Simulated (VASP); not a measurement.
These are PBE GGA with D3 dispersion (Becke-Johnson damping), VASP's PBE PAW potentials (set 64) (plane waves; VASP) values and carry that method's errors. For the first row: Numerical set-up: 520 eV cut-off, 16×16×16 Γ-centred mesh, first-order Methfessel-Paxton smearing of 0.10 eV, potentials Pd.

| system | energy (eV/atom) |
|---|---|
| Pd (fcc) | -5.8739 |
| Pd atom | -1.4760 |

Atoms are spin-polarised in a large box without symmetry, with the spin fixed by Hund's rule, and may not be in the lowest state of each functional; no zero-point energy is added.

The cohesive energy of Pd is the energy of the free atom less that of the crystal per atom: -1.4760 − (-5.8739) = 4.398 eV/atom. Measured: 3.930 eV/atom at 0 K (as given by Daniel Mejia-Rodriguez et al., Physical Review B (2018), arXiv:1807.09216; static lattice: zero-point vibration energy added).

The compound is Pd in the fcc structure.
